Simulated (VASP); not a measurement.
# Y4Si7Rh8 (a cell with a defect) in VASP: notebook, part 3 of 3

VASP 6.6.1. The steps go on from the part before.

**5. Single point, PBEsol**

The input, INCAR:

```
SYSTEM = Y4Si7Rh8
PREC     = Accurate       ! precision mode
ENCUT    = 520            ! plane-wave cutoff, eV
EDIFF    = 1E-6           ! SCF threshold, eV
ISMEAR   = -1             ! smearing method
SIGMA    = 0.05           ! smearing width, eV
LREAL    = Auto         
LASPH    = .True.         ! aspherical terms in the spheres
NELM     = 100            ! most SCF steps
ALGO     = Normal         ! electronic algorithm
ISIF     = 2              ! what is computed and relaxed
LWAVE    = .False.        ! write WAVECAR
LCHARG   = .False.        ! write CHGCAR
GGA      = PS             ! functional
NBANDS   = 111            ! bands
```

The input, KPOINTS:

```
Automatic mesh
0
Gamma
  2 2 3
  0 0 0
```

The input, POSCAR:

```
Y4Si7Rh8
1.0
    0.0000000000      7.9847920000      0.0000000000
    7.9847920000      0.0000000000      0.0000000000
    1.9961980000      1.9961980000     -4.9123440000
Rh Y Si
8 4 7
Direct
    0.3870344043      0.1301684772      0.4799102017
    0.1126906455      0.3701143830      0.5218498542
    0.3752501142      0.6248578686      0.4984034099
    0.1255077798      0.8745996785      0.4984032063
    0.8658332331      0.1337972578      0.5113218863
    0.6344480107      0.3651813849      0.5113178149
    0.8707641921      0.6120363505      0.5218565719
    0.6308186504      0.8863826025      0.4799134588
    0.0061268855     -0.0046463444     -0.0019035719
    0.0074274256      0.5067768138     -0.0051134448
    0.4931264539     -0.0075250345      0.0050234674
    0.4960026433      0.5054780310     -0.0019045897
    0.1820849426      0.1897900900      0.2541108685
    0.3190364630      0.3109551003      0.7439253033
    0.1842085284      0.6835586680      0.2492679666
    0.3184089592      0.8177597250      0.7434546522
    0.7714053628      0.2707570053     -0.0866453978
    0.6904401496      0.6814322756      0.2541175862
    0.8116067495      0.8183872642      0.7439226569
```

Potentials or basis: VASP PAW PBE potentials, release 64 (Rh_pv, Y_sv, Si).

Started as:

```console
cat potpaw_PBE.64/Rh_pv/POTCAR potpaw_PBE.64/Y_sv/POTCAR potpaw_PBE.64/Si/POTCAR > POTCAR
mpirun -np 1 vasp_std > vasp.out
```

OUTCAR:

```text
SYSTEM = Y4Si7Rh8
   PREC = Accurate
   ENCUT = 520
   EDIFF = 1E-6
   ISMEAR = -1
   LREAL = Auto
   LASPH = .True.
   NELM = 100
   ISIF = 2
   GGA = PS

 ion  position               nearest neighbor table
   1  0.387  0.130  0.480-  16 2.36  14 2.36  13 2.36   8 2.75   6 2.82   4 2.87   2 2.91  11 3.11
                            12 3.12  11 3.20   9 3.24
   2  0.113  0.370  0.522-  14 2.36  13 2.37  15 2.37   7 2.73  17 2.73   5 2.76   3 2.86   1 2.91
                            10 3.09   9 3.11  10 3.21  12 3.27
   3  0.375  0.625  0.498-  14 2.35  18 2.36  16 2.36  15 2.36   4 2.82   2 2.86   8 2.87   6 2.93
                            11 3.11  10 3.12  12 3.14  12 3.14
   4  0.126  0.875  0.498-  19 2.35  13 2.36  16 2.36  15 2.36   3 2.82   7 2.86   1 2.87   5 2.93
                            11 3.11  10 3.12   9 3.14   9 3.14
   5  0.866  0.134  0.511-  19 2.35  13 2.38   6 2.61  17 2.74   2 2.76   8 2.82   4 2.93  11 3.14
                             9 3.18  10 3.20   9 3.30
   6  0.634  0.365  0.511-  14 2.35  18 2.38   5 2.61  17 2.74   7 2.76   1 2.82   3 2.93  11 3.14
                            12 3.18  10 3.20  12 3.30
   7  0.871  0.612  0.522-  19 2.36  18 2.37  15 2.37   2 2.73  17 2.73   6 2.76   4 2.86   8 2.91
                            10 3.09  12 3.11  10 3.21   9 3.27
   8  0.631  0.886  0.480-  16 2.36  19 2.36  18 2.36   1 2.75   5 2.82   3 2.87   7 2.91  11 3.11
                             9 3.12  11 3.20  12 3.24
   9  0.006  0.995  0.998-  17 2.91  15 3.03  16 3.04  19 3.08  13 3.08  14 3.09  18 3.10   2 3.11
[... 17 lines left out ...]
  18  0.690  0.681  0.254-   3 2.36   8 2.36   7 2.37   6 2.38  19 2.51  10 3.05  12 3.08   9 3.10
                            11 3.12  12 3.66
  19  0.812  0.818  0.744-   4 2.35   5 2.35   7 2.36   8 2.36  18 2.51  11 3.06   9 3.08  12 3.09
                            10 3.12   9 3.67

  LATTYP: Found a base centered monoclinic cell.
 ALAT       =    11.2922011391
 B/A-ratio  =     1.0000000000
 C/A-ratio  =     0.5017401935
 COS(beta)  =    -0.4982658420

  Lattice vectors:

 A1 = (   0.0000000000,  -7.9847920000,   0.0000000000)
 A2 = (  -7.9847920000,   0.0000000000,   0.0000000000)
 A3 = (   1.9961980000,   1.9961980000,  -4.9123440000)

Analysis of symmetry for initial positions (statically):
=====================================================================
 Subroutine PRICEL returns:
 Original cell was already a primitive cell.

 Routine SETGRP: Setting up the symmetry group for a
 base centered monoclinic supercell.

 Subroutine GETGRP returns: Found  2 space group operations
 (whereof  1 operations were pure point group operations)
 out of a pool of  4 trial point group operations.

The static configuration has the point symmetry C_1 .
 The point group associated with its full space group is C_1h.

Analysis of symmetry for dynamics (positions and initial velocities):
=====================================================================
 Subroutine PRICEL returns:
 Original cell was already a primitive cell.

 Routine SETGRP: Setting up the symmetry group for a
 base centered monoclinic supercell.

 Subroutine GETGRP returns: Found  2 space group operations
 (whereof  1 operations were pure point group operations)
 out of a pool of  4 trial point group operations.

The dynamic configuration has the point symmetry C_1 .
 The point group associated with its full space group is C_1h.

 Subroutine INISYM returns: Found  2 space group operations
 (whereof  1 operations are pure point group operations),
 and found     1 'primitive' translations

[... 91 lines left out ...]
   k-points           NKPTS =      6   k-points in BZ     NKDIM =      6   number of bands    NBANDS=    111
   number of dos      NEDOS =    301   number of ions     NIONS =     19
   total plane-waves  NPLWV = 151200
   dimension x,y,z NGX =    60 NGY =   60 NGZ =   42
   dimension x,y,z NGXF=   120 NGYF=  120 NGZF=   84
   ions per type =               8   4   7
   NGX,Y,Z   is equivalent  to a cutoff of  12.49, 12.49, 12.32 a.u.
   NGXF,Y,Z  is equivalent  to a cutoff of  24.98, 24.98, 24.65 a.u.
 SYSTEM =  Y4Si7Rh8
   PREC   = accura    normal or accurate (medium, high low for compatibility)
   ISTART =      0    job   : 0-new  1-cont  2-samecut
   ICHARG =      2    charge: 1-file 2-atom 10-const
   ISPIN  =      1    spin polarized calculation?
   LNONCOLLINEAR =      F non collinear calculations
   LSORBIT =      F    spin-orbit coupling
   LASPH  =      T    aspherical Exc in radial PAW
   ENCUT  =  520.0 eV  38.22 Ry    6.18 a.u.  14.85 14.85 10.53*2*pi/ulx,y,z
   NELM   =    100;   NELMIN=  2; NELMDL= -5     # of ELM steps
   EDIFF  = 0.1E-05   stopping-criterion for ELM
   LREAL  =      T    real-space projection
   EDIFFG = 0.1E-04   stopping-criterion for IOM
   NSW    =      0    number of steps for IOM
   IBRION =     -1    ionic relax: 0-MD 1-quasi-New 2-CG
   NFREE  =      0    steps in history (QN), initial steepest desc. (CG)
   ISIF   =      2    stress and relaxation
   ISYM   =      2    0-nonsym 1-usesym 2-fastsym
   POTIM  = 0.5000    time-step for ionic-motion
   TEBEG  =    0.0;   TEEND  =   0.0 temperature during run
   PSTRESS=    0.0 pullay stress
   NELECT =     192.0000    total number of electrons
   NUPDOWN=      -1.0000    fix difference up-down
   EMIN   =  10.00;   EMAX   =-10.00  energy-range for DOS
   EFERMI =   0.00;   METHOD = LEGACY
   ISMEAR =    -1;   SIGMA  =   0.05  broadening in eV -4-tet -1-fermi 0-gaus
   EFERMI_NEDOS =   21; number of points for ismear=-14 and -15
   IALGO  =     38    algorithm
   IMIX   =      4    mixing-type and parameters
     AMIX     =   0.40;   BMIX     =  1.00
     AMIX_MAG =   1.60;   BMIX_MAG =  1.00
  volume/ion in A,a.u.               =      16.48       111.24
  Fermi-wavevector in a.u.,A,eV,Ry     =   1.390710  2.628061 26.314679  1.934074
  Thomas-Fermi vector in A             =   2.514619
   LORBIT       =      0    0 simple, 1 ext, 2 COOP (PROOUT), +10 PAW based schemes
   GGA     = PS    functional components
   LHFCALC =     F    Hartree Fock is set to
   AEXX    =    0.0000 exact exchange contribution
   IVDW    =     0    specifies the selected vdW correction
   LEPSILON=     F    determine dielectric tensor
   LRPA    =     F    only Hartree local field effects (RPA)
 non-spin polarized calculation
  energy-cutoff  :      520.00
  volume of cell :      313.20
 maximum number of plane-waves:      8454
 NGX is ok and might be reduce to    60
   NGX = 29   NGY = 29   NGZ = 21

 number of electron     192.0000000 magnetization

 Free energy of the ion-electron system (eV)
  ---------------------------------------------------
  ext. energy  EPLUGINS =         0.00000000
  ---------------------------------------------------
  free energy    TOTEN  =      -151.78921687 eV

  energy without entropy =     -151.69521656  energy(sigma->0) =     -151.74221672

 E-fermi :   8.4861     XC(G=0): -12.0142

 val. band max:        8.4716854936   @ k =   0.0000   0.0000   0.3333
 cond. band min:       8.5395419841   @ k =   0.5000   0.0000   0.0000
 fundamental gap:      0.0678564905
 Fermi energy:         8.4860971852

 k-point     1 :       0.0000    0.0000    0.0000
  band No.  band energies     occupation
      1     -38.3063      2.00000
      2     -38.2541      2.00000
      3     -38.2372      2.00000
      4     -38.1754      2.00000
      5     -38.1295      2.00000
      6     -38.1042      2.00000
[... 655 lines left out ...]
    107      10.6371      0.00000
    108      11.0552      0.00000
 [bands above 108 left out]

------------------------ aborting loop because EDIFF is reached ----------------------------------------

  FORCE on cell =-STRESS in cart. coord.  units (eV):
  Direction    XX          YY          ZZ          XY          YZ          ZX
  --------------------------------------------------------------------------------------
  -------------------------------------------------------------------------------------
  Total        0.6920443      0.6920443    -13.0192180      0.3724513     -0.7884625     -0.7884635
  in kB        3.5402057      3.5402057    -66.6008074      1.9053031     -4.0334403     -4.0334456
  external PRESSURE =     -19.8401320 kB  Pullay stress =       0.0000000 kB

 VOLUME and BASIS-vectors are now :
 -----------------------------------------------------------------------------
  energy-cutoff  :      520.00
  volume of cell :      313.20
      direct lattice vectors                 reciprocal lattice vectors
     0.000000000  7.984792000  0.000000000     0.000000000  0.125238078  0.050892201
     7.984792000  0.000000000  0.000000000     0.125238078  0.000000000  0.050892201
     1.996198000  1.996198000 -4.912344000     0.000000000  0.000000000 -0.203568805

 POSITION                                       TOTAL-FORCE (eV/Angst)
 -----------------------------------------------------------------------------------
      1.99736      4.04838     -2.35748         0.012446     -0.001449     -0.102070
      3.99700      1.94153     -2.56351         0.015869     -0.045211     -0.066301
      5.98427      3.99121     -2.44833        -0.008705     -0.029369     -0.047603
      7.97841      1.99706     -2.44833        -0.029369     -0.008705     -0.047603
      2.08904      7.93420     -2.51179         0.052397      0.101764     -0.286558
      3.93659      6.08663     -2.51177         0.101764      0.052397     -0.286558
[... 11 lines left out ...]
      5.94836      6.02029     -1.24831        -0.021972      0.009080     -0.027128
      8.01967      7.96553     -3.65440        -0.002037     -0.009911     -0.084019
 -----------------------------------------------------------------------------------
    total drift:                                0.086367     -0.088333      0.001335

  FREE ENERGIE OF THE ION-ELECTRON SYSTEM (eV)
  ---------------------------------------------------
  free  energy   TOTEN  =      -151.7892168736 eV

  energy  without entropy=     -151.6952165603  energy(sigma->0) =     -151.74221672
```

Run time: 5 min. Hardware: 1 thread of Intel Xeon 6975P-C (Granite Rapids), shared host; peak memory 0.47 GiB.

Results:

```
Free energy            : -151.7892 eV
Pressure               : -2.0 GPa
Largest force          : 1.515 eV/Å
Band gap on the k mesh : zero (bands 96 and 97 overlap by 0.86 eV)
```

Forces in eV/Å, atoms in the order of the input:
```
Rh   0.012 -0.001 -0.102
Rh   0.016 -0.045 -0.066
Rh  -0.009 -0.029 -0.048
Rh  -0.029 -0.009 -0.048
Rh   0.052  0.102 -0.287
Rh   0.102  0.052 -0.287
Rh  -0.045  0.016 -0.066
Rh  -0.001  0.012 -0.102
Y    0.015 -0.019 -0.049
Y   -0.029 -0.029 -0.086
Y    0.007  0.007 -0.072
Y   -0.019  0.015 -0.049
Si   0.009 -0.022 -0.027
Si  -0.010 -0.002 -0.084
Si  -0.011 -0.011 -0.006
Si  -0.003 -0.003 -0.025
Si  -0.033 -0.033  1.515
Si  -0.022  0.009 -0.027
Si  -0.002 -0.010 -0.084
```

Stress tensor (GPa, compression positive):
```
 0.35  0.19 -0.40
 0.19  0.35 -0.40
-0.40 -0.40 -6.66
```

Caveat: the k points lie up to 0.43 Å⁻¹ apart, too coarse for converged energies and pressures of a metal; the PAW data sets were made with another functional, which shifts forces and pressure a little.

**6. Single point, PBEsol**

The input, INCAR:

```
ALGO = Normal
EDIFF = 1E-6
ENCUT = 520
GGA = PS
ISIF = 2
ISMEAR = -1
LASPH = True
LCHARG = False
LREAL = Auto
LWAVE = False
NBANDS = 111
NELM = 80
PREC = Accurate
SIGMA = 0.05
```

The input, KPOINTS:

```
k-points
0
Gamma
  2 2 3
```

The input, POSCAR:

```
Y4Si7Rh8
1.0
    0.0000000000      7.9847920000      0.0000000000
    7.9847920000      0.0000000000      0.0000000000
    1.9961980000      1.9961980000     -4.9123440000
Rh Y Si
8 4 7
Direct
    0.3835471995      0.1292177192      0.4864233857
    0.1168769775      0.3723007882      0.5155418676
    0.3747368172      0.6245954234      0.4973531984
    0.1252336875      0.8740984044      0.4973529948
    0.8677748421      0.1296221137      0.5144010680
    0.6302610589      0.3671356075      0.5143996430
    0.8729390912      0.6162371008      0.5155445140
    0.6298559245      0.8829077259      0.4864254213
    0.0037665739     -0.0020769096     -0.0039125924
    0.0038282745      0.5031895603     -0.0022512674
    0.4966033834     -0.0040358318      0.0054790544
    0.4985607793      0.5031287129     -0.0039129996
    0.1830839836      0.1892358032      0.2523023632
    0.3170259536      0.3108364373      0.7482342442
    0.1866370812      0.6859989932      0.2431295528
    0.3176168210      0.8169791087      0.7431686380
    0.7934364071      0.2927983191     -0.1721691315
    0.6898742040      0.6824442046      0.2523056203
    0.8114755312      0.8163881201      0.7482332263
```

Potentials or basis: VASP PAW PBE potentials, release 64 (Rh_pv, Y_sv, Si).

Started as:

```console
cat potpaw_PBE.64/Rh_pv/POTCAR potpaw_PBE.64/Y_sv/POTCAR potpaw_PBE.64/Si/POTCAR > POTCAR
mpirun -np 1 vasp_std > vasp.out
```

It took 4.8 min on 1 thread of Intel Xeon 6975P-C (Granite Rapids), shared host; peak memory 0.46 GiB.

The run converged. Its results:

```yaml
Free_energy: -152.4605 eV
Pressure: -0.7 GPa
Largest_force: 1.137 eV/Å
Band_gap_on_the_k_mesh: zero (bands 96 and 97 overlap by 0.86 eV)
```

Forces in eV/Å, atoms in the order of the input:
```
Rh   0.019 -0.018 -0.142
Rh   0.022  0.021  0.030
Rh  -0.008 -0.027 -0.044
Rh  -0.027 -0.008 -0.044
Rh  -0.058  0.062 -0.099
Rh   0.062 -0.058 -0.099
Rh   0.021  0.022  0.030
Rh  -0.018  0.019 -0.142
Y    0.048 -0.069 -0.047
Y   -0.062 -0.062 -0.108
Y    0.084  0.084 -0.067
Y   -0.069  0.048 -0.047
Si  -0.016  0.004 -0.008
Si   0.010 -0.020 -0.142
Si   0.010  0.010  0.019
Si  -0.013 -0.013 -0.076
Si   0.012  0.012  1.137
Si   0.004 -0.016 -0.008
Si  -0.020  0.010 -0.142
```

Stress tensor (GPa, compression positive):
```
 0.74  0.09 -0.09
 0.09  0.74 -0.09
-0.09 -0.09 -3.62
```

Levels at points of the mesh, in eV from the Fermi level:
| k point | band 94 | band 95 | band 96 | band 97 | band 98 | band 99 |
| --- | --- | --- | --- | --- | --- | --- |
| (0.00, 0.00, 0.00) | -0.73 | -0.73 | -0.35 | -0.30 | -0.17 | 0.25 |
| (0.50, 0.00, 0.00) | -0.70 | -0.50 | -0.41 | -0.11 | -0.01 | 0.13 |
| (0.50, 0.50, 0.00) | -0.60 | -0.47 | -0.02 | 0.21 | 0.25 | 0.29 |

Caveat: the k points lie up to 0.43 Å⁻¹ apart, too coarse for converged energies and pressures of a metal; the PAW data sets were made with another functional, which shifts forces and pressure a little.

**7. Overview**

| cell | gap on the mesh (eV) | pressure (GPa) | largest force (eV/Å) |
| --- | --- | --- | --- |
| as given, atomic positions A | none | 0.6 | 0.03 |
| as given, atomic positions B | none | -0.7 | 1.14 |
| as given, atomic positions C | none | -2.0 | 1.52 |
| as given, atomic positions D | none | -2.0 | 1.52 |

Alike in all rows: task single point; level PBEsol; potentials or basis VASP PAW PBE potentials, release 64 (Rh_pv, Y_sv, Si); no spin polarisation; k mesh 2 × 2 × 3; cutoff (eV) 520; smearing fermi-dirac 0.05 eV.

Caveats: all runs use coarse meshes; the PAW data sets were made with another functional, which shifts forces and pressure a little.

Absolute energies hang on the potentials; compare differences alone.

The gap in the log of VASP goes by the Fermi energy; the results here count the filled bands.